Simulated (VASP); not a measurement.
Here is a VASP 6.6.1 calculation.

File INCAR:

```
  PREC = Accurate
  ENCUT = 520
  EDIFF = 1E-6
  ISMEAR = 0
  SIGMA = 0.05
  LREAL = F
  LASPH = T
  NELM = 60
  ALGO = Normal
  ISIF = 2
  LWAVE = F
  LCHARG = T
  LDIPOL = T
  IDIPOL = 3
  DIPOL = 0.5 0.5 0.500
  GGA = PE
  LELF = T
  LVHAR = T
  LVACPOTAV = T
```

The input KPOINTS:

```
regular mesh
0
Gamma
  8 6 1
```

Contents of POSCAR:

```
ZnAg
1.0
    3.1560000000      0.0000000000      0.0000000000
    0.0000000000      4.4632580028      0.0000000000
    0.0000000000      0.0000000000     23.9265160057
Zn Ag
5 5
Direct
    0.5000000000      0.0000000000      0.3134597615
    0.5000000000      0.5000000000      0.4067298807
    0.5000000000      0.0000000000      0.5000000000
    0.5000000000      0.5000000000      0.5932701193
    0.5000000000      0.0000000000      0.6865402385
    0.0000000000      0.5000000000      0.3134597615
    0.0000000000      0.0000000000      0.4067298807
    0.0000000000      0.5000000000      0.5000000000
    0.0000000000      0.0000000000      0.5932701193
    0.0000000000      0.5000000000      0.6865402385
```

Potentials or basis: VASP PAW PBE potentials, release 64 (Zn, Ag).

Run with:

```bash
$ cat potpaw_PBE.64/Zn/POTCAR potpaw_PBE.64/Ag/POTCAR > POTCAR
$ mpirun -np 1 vasp_std > vasp.out
```

(1) What does it give for the work function of the upper face?

(2) Estimate the work function of the lower face.

(3) Predict the largest force.

(4) Predict the band gap on the k mesh.

Results:

(1) 4.49 eV.

(2) 4.49 eV.

(3) 0.244 eV/Å.

(4) none (metal or under the smearing width).

Timing: the VASP run behind this took 9.2 min on one MPI rank of Intel Xeon Platinum 8488C (Sapphire Rapids). The host was shared with other jobs.
